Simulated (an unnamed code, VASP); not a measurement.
# MoSe2: VASP beside the unnamed code

Aim: how closely do two programs agree when they are given the same cell, functional and k mesh?

Program: the unnamed code. Level of theory: plane waves, with VASP 6.6.1 beside it; band structure at PBE, band structure at HSE06 and band structure at PBE, spin-orbit coupling. Results are calculated unless marked as measured.

The database entry behind the starting cell has ideal inner coordinates that were not refined, so it need not match the best structure at ambient conditions.

### 1. Starting point

Symmetry: P6_3/mmc, No. 194, hexagonal system. The conventional cell has a = 3.288 Å, b = 3.288 Å, c = 12.900 Å, α = 90.00°, β = 90.00°, γ = 120.00°. Nearest to Mo lie 6 Se at 2.49 Å. Nearest to Se lie 3 Mo at 2.49 Å. Farther neighbours and most contacts between anions are not listed.

Coordinates:

```cif
data_structure
_symmetry_space_group_name_H-M 'P6_3/mmc'
_symmetry_Int_Tables_number 194
_cell_length_a 3.2880
_cell_length_b 3.2880
_cell_length_c 12.9000
_cell_angle_alpha 90.000
_cell_angle_beta 90.000
_cell_angle_gamma 120.000
_cell_volume 120.78
loop_
_atom_site_label
_atom_site_type_symbol
_atom_site_symmetry_multiplicity
_atom_site_Wyckoff_symbol
_atom_site_fract_x
_atom_site_fract_y
_atom_site_fract_z
_atom_site_occupancy
Mo1 Mo 2 c 0.33333 0.66667 0.25000 1
Se1 Se 4 f 0.33333 0.66667 0.62500 1
```

### 2. VASP: band structure, PBE

Levels along a path test the potential and the projectors away from the mesh points.

Lines of VASP's logs that name or quote its potential files are left out.

Input file INCAR:

```
SYSTEM = MoSe2
PREC = Accurate
ENCUT = 400
EDIFF = 1E-06
NELM = 100
ISMEAR = 0
SIGMA = 0.02
LREAL = .FALSE.
ALGO = Normal
GGA = PE
NBANDS = 42
LASPH = .TRUE.
LORBIT = 11
LWAVE = .FALSE.
LCHARG = .FALSE.
KPAR = 2
NCORE = 4
```

Input file POSCAR:

```
MoSe2
1.0
    3.2880000000      0.0000000000      0.0000000000
   -1.6440000000      2.8474915276      0.0000000000
    0.0000000000      0.0000000000     12.9000000000
Mo Se
2 4
Direct
    0.3333333333      0.6666666667      0.2500000000
    0.6666666667      0.3333333333      0.7500000000
    0.3333333333      0.6666666667      0.6250000000
    0.6666666667      0.3333333333      0.1250000000
    0.3333333333      0.6666666667      0.8750000000
    0.6666666667      0.3333333333      0.3750000000
```

Input file KPOINTS:

```
Automatic mesh
0
Gamma
5 5 1
0 0 0
```

Input file KPOINTS_OPT:

```
Line mode
16
Line-mode
Reciprocal
  0.00000000   0.00000000   0.00000000 GAMMA
  0.50000000   0.00000000   0.00000000 M

  0.50000000   0.00000000   0.00000000 M
  0.33333333   0.33333333   0.00000000 K

  0.33333333   0.33333333   0.00000000 K
  0.00000000   0.00000000   0.00000000 GAMMA

  0.00000000   0.00000000   0.00000000 GAMMA
  0.00000000   0.00000000   0.50000000 A

  0.00000000   0.00000000   0.50000000 A
  0.50000000   0.00000000   0.50000000 L

  0.50000000   0.00000000   0.50000000 L
  0.33333333   0.33333333   0.50000000 H

  0.33333333   0.33333333   0.50000000 H
  0.00000000   0.00000000   0.50000000 A

  0.50000000   0.00000000   0.50000000 L
  0.50000000   0.00000000   0.00000000 M

  0.33333333   0.33333333   0.00000000 K
  0.33333333   0.33333333   0.50000000 H
```

The projector-augmented-wave data sets are Mo_sv and Se (PBE family, release 64).

Command:

```bash
$ mpirun -np 8 vasp_std
```

Numbers of over 12 decimals in the logs are rounded to 6 here.

Output:

```text
[banner, memory and clock lines left out]
running    8 mpi-ranks, on    1 nodes
 distrk:  each k-point on    4 cores,    2 groups
 distr:  one band on    4 cores,    1 groups

 POSCAR found type information on POSCAR MoSe
 POSCAR found :  2 types and       6 ions
 LDA part: xc-table for (Slater+PW92), standard interpolation
 POSCAR, INCAR and KPOINTS ok, starting setup
 FFT: planning ... GRIDC
 FFT: planning ... GRID_SOFT
 FFT: planning ... GRID
 WAVECAR not read
 entering main loop
       N       E                     dE             d eps       ncg     rms          rms(c)
DAV:   1     0.364167073994E+03    0.36417E+03   -0.24095E+04   460   0.931E+02
DAV:   2    -0.245464388910E+02   -0.38871E+03   -0.37519E+03   510   0.283E+02
DAV:   3    -0.413655614270E+02   -0.16819E+02   -0.16575E+02   502   0.543E+01
DAV:   4    -0.415457905913E+02   -0.18023E+00   -0.18000E+00   496   0.584E+00
DAV:   5    -0.415472173534E+02   -0.14268E-02   -0.14262E-02   520   0.543E-01    0.272E+01
DAV:   6    -0.402872599265E+02    0.12600E+01   -0.56916E+00   440   0.147E+01    0.781E+00
DAV:   7    -0.400182573610E+02    0.26900E+00   -0.35478E+00   424   0.101E+01    0.710E+00
DAV:   8    -0.396790932993E+02    0.33916E+00   -0.45899E-01   470   0.453E+00    0.160E+00
DAV:   9    -0.396833288270E+02   -0.42355E-02   -0.76568E-02   466   0.111E+00    0.100E+00
DAV:  10    -0.396807358482E+02    0.25930E-02   -0.96299E-03   474   0.555E-01    0.158E-01
DAV:  11    -0.396809231637E+02   -0.18732E-03   -0.56700E-04   488   0.101E-01    0.809E-02
DAV:  12    -0.396809548033E+02   -0.31640E-04   -0.50213E-05   468   0.297E-02    0.304E-02
DAV:  13    -0.396809793092E+02   -0.24506E-04   -0.28823E-05   422   0.211E-02    0.176E-02
DAV:  14    -0.396809799578E+02   -0.64865E-06   -0.40256E-06   456   0.103E-02
   1 F= -.39680980E+02 E0= -.39680980E+02  d E =-.862507E-32
 Start KPOINTS_OPT (optional k-point list driver)
k-point batch [1-5\144]
       N       E                     dE             ncg
DAV:   1    -0.405108123566E+03   -0.86463E+03      468
DAV:   2    -0.249568157100E+04   -0.20906E+04      534
DAV:   3    -0.258142638089E+04   -0.85745E+02      500
DAV:   4    -0.258242624634E+04   -0.99987E+00      512
DAV:   5    -0.258243570724E+04   -0.94609E-02      504
DAV:   6    -0.258243585626E+04   -0.14902E-03      528
DAV:   7    -0.258243585940E+04   -0.31364E-05      512
DAV:   8    -0.258243585947E+04   -0.69138E-07      376
[...]
k-point batch [141-144\144]
       N       E                     dE             ncg
DAV:   1     0.120162022071E+04   -0.79081E+04      384
DAV:   2    -0.295375646277E+03   -0.14970E+04      386
DAV:   3    -0.358502270514E+03   -0.63127E+02      392
DAV:   4    -0.359118796799E+03   -0.61653E+00      376
DAV:   5    -0.359123425683E+03   -0.46289E-02      384
DAV:   6    -0.359123489311E+03   -0.63627E-04      374
DAV:   7    -0.359123490497E+03   -0.11867E-05      358
DAV:   8    -0.359123490531E+03   -0.33922E-07      280
```

OUTCAR, selected parts (step 2):

```text
ion  position               nearest neighbor table
   1  0.333  0.667  0.250-   4 2.49   6 2.49   4 2.49   6 2.49   4 2.49   6 2.49
   2  0.667  0.333  0.750-   3 2.49   5 2.49   3 2.49   5 2.49   3 2.49   5 2.49
   3  0.333  0.667  0.625-   2 2.49   2 2.49   2 2.49
   4  0.667  0.333  0.125-   1 2.49   1 2.49   1 2.49
   5  0.333  0.667  0.875-   2 2.49   2 2.49   2 2.49
   6  0.667  0.333  0.375-   1 2.49   1 2.49   1 2.49

  LATTYP: Found a hexagonal cell.
 ALAT       =     3.2880000000
 C/A-ratio  =     3.9233576642

 Subroutine GETGRP returns: Found 24 space group operations
 (whereof 12 operations were pure point group operations)

The static configuration has the point symmetry D_3d.
 The point group associated with its full space group is D_6h.

 Found      5 irreducible k-points:

   k-points           NKPTS =      5   k-points in BZ     NKDIM =      5   number of bands    NBANDS=     42

   dimension x,y,z NGX =    24 NGY =   24 NGZ =   84
   dimension x,y,z NGXF=    48 NGYF=   48 NGZF=  168

   ENCUT  =  400.0 eV  29.40 Ry    5.42 a.u.   5.36  5.36 21.04*2*pi/ulx,y,z

   NELECT =      52.0000    total number of electrons

 k-points in reciprocal lattice and weights: Automatic mesh
   0.00000000  0.00000000  0.00000000       0.040
   0.20000000  0.00000000  0.00000000       0.240
   0.40000000  0.00000000  0.00000000       0.240
   0.20000000  0.20000000  0.00000000       0.240
   0.40000000  0.20000000  0.00000000       0.240

 average (electrostatic) potential at core
       1 -75.4253       2 -75.4253       3 -52.0311       4 -52.0311       5 -52.0311
       6 -52.0311

 E-fermi :   6.7531

 k-point     1 :       0.0000    0.0000    0.0000
  band No.  band energies     occupation
    ...
     22       4.7534      2.00000
     23       4.7534      2.00000
     24       5.5039      2.00000
     25       5.7143      2.00000
     26       6.5904      2.00000
     27       8.9980      0.00000
     28       8.9980      0.00000
     29       9.0486      0.00000
     30       9.0486      0.00000
     31       9.2873      0.00000
    ...

 k-point     2 :       0.2000    0.0000    0.0000
  band No.  band energies     occupation
    ...
     22       4.2069      2.00000
     23       4.6925      2.00000
     24       5.4050      2.00000
     25       5.5718      2.00000
     26       5.6505      2.00000
     27       7.9609      0.00000
     28       8.4296      0.00000
     29       8.5632      0.00000
     30       8.6928      0.00000
     31       8.7919      0.00000
    ...

 k-point     3 :       0.4000    0.0000    0.0000
  band No.  band energies     occupation
    ...
     22       4.5409      2.00000
     23       4.9953      2.00000
     24       5.0466      2.00000
     25       5.2047      2.00000
     26       5.2378      2.00000
     27       7.9713      0.00000
     28       8.0702      0.00000
     29       8.0924      0.00000
     30       8.5837      0.00000
     31       9.1717      0.00000
    ...

  Total        4.7224791      4.7224791      9.1043231      0.0000000      0.0000000      0.0000000
  in kB       62.6464785     62.6464785    120.7742326      0.0000000      0.0000000      0.0000000
  external PRESSURE =      82.0223966 kB  Pullay stress =       0.0000000 kB

  energy-cutoff  :      400.00
  volume of cell :      120.78
      direct lattice vectors                 reciprocal lattice vectors
     3.288000000  0.000000000  0.000000000     0.304136253  0.175593148  0.000000000
    -1.644000000  2.847491528  0.000000000     0.000000000  0.351186295  0.000000000
     0.000000000  0.000000000 12.900000000     0.000000000  0.000000000  0.077519380

 POSITION                                       TOTAL-FORCE (eV/Angst)
 -----------------------------------------------------------------------------------
     -0.00000      1.89833      3.22500         0.000000      0.000000      0.000000
      1.64400      0.94916      9.67500        -0.000000      0.000000      0.000000
     -0.00000      1.89833      8.06250        -0.000000      0.000000     -1.125896
      1.64400      0.94916      1.61250        -0.000000      0.000000     -1.125896
     -0.00000      1.89833     11.28750         0.000000     -0.000000      1.125896
      1.64400      0.94916      4.83750        -0.000000      0.000000      1.125896
 -----------------------------------------------------------------------------------
    total drift:                               -0.000000      0.000000     -0.000000

  FREE ENERGIE OF THE ION-ELECTRON SYSTEM (eV)
  ---------------------------------------------------
  free  energy   TOTEN  =       -39.6809799578 eV

  energy  without entropy=      -39.6809799578  energy(sigma->0) =      -39.68097996

 total charge
# of ion       s       p       d       tot
------------------------------------------
    1        2.284   6.203   4.015  12.503
    2        2.284   6.203   4.015  12.503
    3        1.479   2.358   0.071   3.908
    4        1.479   2.358   0.071   3.908
    5        1.479   2.358   0.071   3.908
    6        1.479   2.358   0.071   3.908
--------------------------------------------------
tot         10.484  21.839   8.313  40.636

[... 2 further parts left out ...]
```

Spin-orbit coupling is off here; it would split degenerate levels. At this level the cell is under a pressure of 8.2 GPa, so at these settings it is away from equilibrium.

### 3. The unnamed code: band structure, PBE

The unnamed code runs on its default PAW (the set named soft_2) files.

The same cell, functional, mesh and smearing now go to the unnamed code, which takes its cutoff from its data sets.

Input file input.yaml:

```yaml
crystal:
  lattice:
    - [3.288, 0.0, 0.0]
    - [-1.644, 2.8474915276, 0.0]
    - [0.0, 0.0, 12.9]
  atoms:
    - { symbol: Mo, position: [0.3333333333, 0.6666666667, 0.25] }
    - { symbol: Mo, position: [0.6666666667, 0.3333333333, 0.75] }
    - { symbol: Se, position: [0.3333333333, 0.6666666667, 0.625] }
    - { symbol: Se, position: [0.6666666667, 0.3333333333, 0.125] }
    - { symbol: Se, position: [0.3333333333, 0.6666666667, 0.875] }
    - { symbol: Se, position: [0.6666666667, 0.3333333333, 0.375] }
hamiltonian:
  xc: pbe
  pseudopotentials: { kind: paw }
kpoints:
  mp_grid: { grid: [5, 5, 1] }
  band_path:
    path:
      - [0.0, 0.0, 0.0]
      - [0.13333, 0.0, 0.0]
      - [0.3, 0.0, 0.0]
      - [0.46667, 0.0, 0.0]
      - [0.46667, 0.06667, 0.0]
      - [0.41111, 0.17778, 0.0]
      - [0.35556, 0.28889, 0.0]
      - [0.28889, 0.28889, 0.0]
      - [0.17778, 0.17778, 0.0]
      - [0.06667, 0.06667, 0.0]
      - [0.0, 0.0, 0.03333]
      - [0.0, 0.0, 0.2]
      - [0.0, 0.0, 0.36667]
      - [0.0, 0.0, 0.5]
      - [0.16667, 0.0, 0.5]
      - [0.3, 0.0, 0.5]
      - [0.46667, 0.0, 0.5]
      - [0.46667, 0.06667, 0.5]
      - [0.41111, 0.17778, 0.5]
      - [0.35556, 0.28889, 0.5]
      - [0.28889, 0.28889, 0.5]
      - [0.17778, 0.17778, 0.5]
      - [0.06667, 0.06667, 0.5]
      - [0.5, 0.0, 0.46667]
      - [0.5, 0.0, 0.3]
      - [0.5, 0.0, 0.13333]
      - [0.33333, 0.33333, 0.0]
      - [0.33333, 0.33333, 0.16667]
      - [0.33333, 0.33333, 0.33333]
      - [0.33333, 0.33333, 0.5]
    npoints: 1
scf:
  occupations: { method: gaussian, width: 0.02 }
  n_extra_bands: 9
output:
  forces: true
  stress: true
  eigenvalues: true
```

Command:

```bash
$ dft run input.yaml --threads 4 --pin off --max-ram 9216MiB --backend cpu --events-out ev --progress --plain --runs-dir out
```

Output:

```text
scf.n_extra_bands = 9 over 46 filled bands (N_el = 92.0): the run solves 55 bands
Engine: dft, aarch64-unknown-linux-gnu
Pseudopotentials: kind: paw
Pseudopotential: Mo, paw, valence charge 14, recommended cutoff 420 eV (normal), Mo.paw
Pseudopotential: Se, paw, valence charge 16, recommended cutoff 420 eV (normal), Se.paw
Functional definition: PBE
  parameter kappa = 0.804
  parameter beta = 0.066725
  exchange = pbe_x(kappa = kappa, mu = beta*pi^2/3)
  correlation = pbe_c(beta = beta)
Crystal: 6 atoms, lattice volume = 120.777 Å³
Basis set: ecut = 420 eV, 2395 PW (Γ), exchange–correlation on 48×48×180 points (8 copies of the dense FFT grid, shifted against one another)
Bands: 55, of which v1, the nominal top of the filled ones, is band 46 counted from 1 (45 counted from 0)
Symmetry: 24 space group operations
Space group: P63/mmc (ITA 194), of the structure as read, at distance tolerance 4.9e-5 Å
k-points: 5 of 25
Non-local potential: Mo, projectors of the file, l = 0: 3, l = 1: 2, l = 2: 2, l = 3: 1
Non-local potential: Se, projectors of the file, l = 0: 2, l = 1: 2, l = 2: 3, l = 3: 1
PAW form: soft (Blöchl's): semilocal exchange-correlation on the pseudo side does not see the compensation charge
PAW one-centre angular grid: Mo, 590 points (default); XC on 64 Gauss nodes
PAW one-centre angular grid: Se, 590 points (default); XC on 64 Gauss nodes
Initial density: superposition of atomic densities (neutral atoms: chi_scale 0, normalization atom), corrected by the library's trained network
Initial wavefunctions: pseudopotential atomic-orbital guess
Functional: x = pbe(κ = 0.804, μ = 0.219515), c = pbe(β = 0.066725)
SCF iter   1: F=—  HF=-31792.171667 eV  |F-HF|=—  |Δ(HF+E_count)|=         —  Δρ=4.91e-3  dr2=8.67e-3  ethr=1.77e-3  ⟨swp⟩=6.0  Hψ=955  notcnv=0
preconditioner: auto → Resta (q_TF=auto, 2.607 Å⁻¹)  ε∞=6.8  [insulator: Δε(μ)=0.887 eV  Ē_g=8.412 eV  σ=0.020 eV  W_gap=1.00  n_scr=40 (ndim 8)  ℏωp=20.3 eV  f_vac=0.059  D(μ)=0.00/eV (n_scr^D=0)  ε∞_Penn≈6.8]
SCF iter   2: F=—  HF=-31792.180485 eV  |F-HF|=—  |Δ(HF+E_count)|=   8.82e-3  Δρ=2.82e-3  dr2=2.59e-3  ethr=9.42e-6  ⟨swp⟩=2.0  Hψ=453  notcnv=0  defer=5
SCF iter   3: F=—  HF=-31792.184108 eV  |F-HF|=—  |Δ(HF+E_count)|=   3.62e-3  Δρ=1.08e-3  dr2=9.33e-4  ethr=2.81e-6  ⟨swp⟩=2.0  Hψ=378  notcnv=0  defer=5
SCF iter   4: F=—  HF=-31792.184572 eV  |F-HF|=—  |Δ(HF+E_count)|=   4.64e-4  Δρ=1.06e-4  dr2=1.65e-5  ethr=1.01e-6  ⟨swp⟩=2.0  Hψ=351  notcnv=0  defer=5
SCF iter   5: F=—  HF=-31792.184569 eV  |F-HF|=—  |Δ(HF+E_count)|=   3.40e-6  Δρ=3.22e-5  dr2=2.88e-6  ethr=1.80e-8  ⟨swp⟩=2.0  Hψ=481  notcnv=0  defer=5
SCF iter   6: F=—  HF=-31792.184570 eV  |F-HF|=—  |Δ(HF+E_count)|=   1.49e-6  Δρ=1.18e-5  dr2=3.04e-7  ethr=3.13e-9  ⟨swp⟩=2.0  Hψ=490  notcnv=0  defer=5
SCF iter   7: F=-31792.184570 eV  HF=-31792.184570 eV  |F-HF|=4.67e-8  |Δ(HF+E_count)|=   8.30e-8  Δρ=6.67e-6  dr2=9.41e-8  ethr=1.09e-10  ⟨swp⟩=8.6  Hψ=1106  notcnv=0
SCF 1 converged in 7 iterations: F = -31792.184570 eV  dr2 = 9.41e-8
  greatest PAW one-centre occupation: 1.000 electrons in one spin orbital (limit 2), on the Se atom at site 5 (counted from 0), in its partial waves of l = 2
NSCF: frozen V_eff on 30 k-points
SCF converged after 7 iterations
Free energy (F): -31792.184570 eV
Harris-Foulkes:  -31792.184570 eV  (|F-HF|=4.67e-8)
Internal energy: -31792.184570 eV  (E = F + TS)
E sigma→0 (E₀):  -31792.184570 eV
Fermi energy:    13.028060 eV
--- Per-component energies (eV) ---
  E_band       = -1628.101137
  E_kinetic    = 1365.829151
  E_local      = -12145.876134  (includes V_loc(G=0)·N_el)
  E_nonlocal   = -2095.840021
  E_hartree    = 5758.561054
  E_xc         = -788.350107
  E_vxc        = -856.899241  (∫ρ·V_xc dr)
  E_paw        = -14048.139810  (= ΣΔE_a)
  E_vpaw       = 587.583753  (= ΣTr[D̂ρ^β])
  E_aug_tail   = -0.002290  (compensation charges beyond the density's cutoff)
  E_ewald      = -9838.366413
  E_smearing   = -0.000000  (= −TS)
  E_closure    = 0.000000  (closes the sum)
  Σ components = -31792.184570   (vs F -31792.184570, Δ=0.00e0)
--- Forces (eV/Å), atoms counted from 1 ---
  atom   1  Mo     0.00000000    -0.00000000     0.00000000
  atom   2  Mo    -0.00000000     0.00000000    -0.00000000
  atom   3  Se     0.00000000     0.00000000    -1.08068622
  atom   4  Se    -0.00000000    -0.00000000    -1.08068622
  atom   5  Se    -0.00000000     0.00000000     1.08068622
  atom   6  Se     0.00000000    -0.00000000     1.08068622
  max |Σ_I F_I| component: 2.22e-16 eV/Å
--- Stress (GPa, compression-positive) ---
        6.283275      -0.000000      -0.000000
        0.000000       6.283275       0.000000
       -0.000000       0.000000      12.002393
  P = ⅓ Tr σ = 8.1896 GPa (81.896 kbar)
--- Band table (eV; the first three rows and the last of 5) ---
  k-point 0: bands = [... 42 lower, 10.7598, 11.5070, 11.7122, 12.5886, 14.9989, 14.9989, 15.0497, 15.0497, ... 5 higher]
  k-point 1: bands = [... 42 lower, 10.6923, 11.4080, 11.5662, 11.6513, 13.9617, 14.4315, 14.5623, 14.6924, ... 5 higher]
  k-point 2: bands = [... 42 lower, 10.9993, 11.0500, 11.2087, 11.2409, 13.9737, 14.0726, 14.0939, 14.5846, ... 5 higher]
  k-point 4: bands = [... 42 lower, 10.0486, 10.4350, 11.7004, 11.8820, 13.7660, 13.8423, 14.7246, 14.8325, ... 5 higher]
```

Wall time 2.2 s (4 threads of Arm Neoverse V1, shared host); peak memory 0.46 GiB.

The column dr2 measures how far the density is from self-consistency, as an energy; F and HF (Harris–Foulkes) agree once it is small.

### 4. Differences

Known differences besides the PAW data sets themselves: the data sets hold 92 valence electrons in the unnamed code (default PAW (the set named soft_2) files) and 52 in VASP; the cutoff is 420 eV in the unnamed code and 400 eV in VASP. Total energies have different zeros and are not compared.

The two programs side by side:

```csv
quantity,unnamed code,VASP,difference
pressure (GPa),8.19,8.20,-0.01
gap over the path points (eV),0.859,0.854,+0.004
```

Forces (eV/Å; atoms numbered as in POSCAR):

```csv
atom,"unnamed code x, y, z","VASP x, y, z"
Mo1,"0.000, 0.000, 0.000","0.000, 0.000, 0.000"
Mo2,"0.000, 0.000, 0.000","0.000, 0.000, 0.000"
Se3,"0.000, 0.000, -1.081","0.000, 0.000, -1.126"
Se4,"0.000, 0.000, -1.081","0.000, 0.000, -1.126"
Se5,"0.000, 0.000, 1.081","0.000, 0.000, 1.126"
Se6,"0.000, 0.000, 1.081","0.000, 0.000, 1.126"
```

Levels at points of the path, from each program's valence-band top (eV; 4 filled, then empty):

```csv
k (reciprocal lattice),unnamed code,VASP
0.000 0.000 0.000,-1.83 -1.08 -0.88 0.00 2.41 2.41 2.46,-1.84 -1.09 -0.88 0.00 2.41 2.41 2.46
0.133 0.000 0.000,-1.76 -1.08 -0.72 -0.45 1.89 1.95 2.14,-1.76 -1.08 -0.72 -0.45 1.89 1.95 2.14
0.300 0.000 0.000,-1.84 -1.62 -1.60 -1.42 1.20 1.56 1.75,-1.85 -1.62 -1.60 -1.43 1.20 1.56 1.75
0.467 0.000 0.000,-1.42 -1.37 -1.23 -1.22 1.37 1.42 1.70,-1.42 -1.38 -1.23 -1.23 1.36 1.41 1.70
0.467 0.067 0.000,-1.89 -1.70 -1.10 -0.94 1.40 1.44 1.74,-1.89 -1.70 -1.10 -0.95 1.39 1.43 1.73
0.411 0.178 0.000,-2.52 -2.13 -0.93 -0.74 1.24 1.33 2.12,-2.52 -2.13 -0.93 -0.75 1.23 1.32 2.12
0.356 0.289 0.000,-2.54 -2.35 -0.70 -0.53 0.93 0.95 1.80,-2.54 -2.35 -0.71 -0.54 0.93 0.95 1.79
0.289 0.289 0.000,-2.51 -2.20 -0.83 -0.68 1.04 1.16 1.85,-2.51 -2.19 -0.84 -0.69 1.04 1.15 1.84
0.178 0.178 0.000,-1.57 -1.43 -1.31 -1.30 0.86 1.60 1.66,-1.57 -1.42 -1.32 -1.31 0.85 1.60 1.66
0.067 0.067 0.000,-1.70 -1.07 -0.67 -0.33 1.99 2.06 2.12,-1.70 -1.08 -0.67 -0.34 1.99 2.06 2.11
```

The forces differ by 21 meV/Å r.m.s., which is 4.0 % of the r.m.s. force of 0.53 eV/Å (both taken over all components). Among the levels compared (up to four filled and three empty ones at each point), filled levels agree within 8 meV and empty ones within 8 meV. The unnamed code's pressure holds a Pulay correction of 0.02 GPa; VASP's holds none.

### 5. What moves the difference

The difference is large enough to ask for its cause, so further runs change the set-up of one program at a time, as the table lists.

```csv
run,r.m.s. force difference (% of the r.m.s. force)
as above,4.0
The unnamed code's all-electron LAPW method,4.0
The unnamed code's larger PAW set (cutoff 640 eV),3.9
norm-conserving potentials (cutoff 1170 eV),3.8
```

Wall times of the further runs, in the table's order: the unnamed code 22 s, the unnamed code 3.8 s and the unnamed code 6.4 s, on 4 threads of Arm Neoverse V1, shared host.

(Part 1 of 3 ends here.)

[Lines on the potential files, build, host, timing and source positions are cut from VASP's logs without a mark.]

[Logs are printed without paths, hosts, clocks, repeated set-up lines and the standing remarks that a program may print on its own settings, such as how far it seeks lower states.]

[Hosts, paths, dates, database ids (printed as entryN), source tags and the programs' standing remarks are cut or masked in the printed files.]
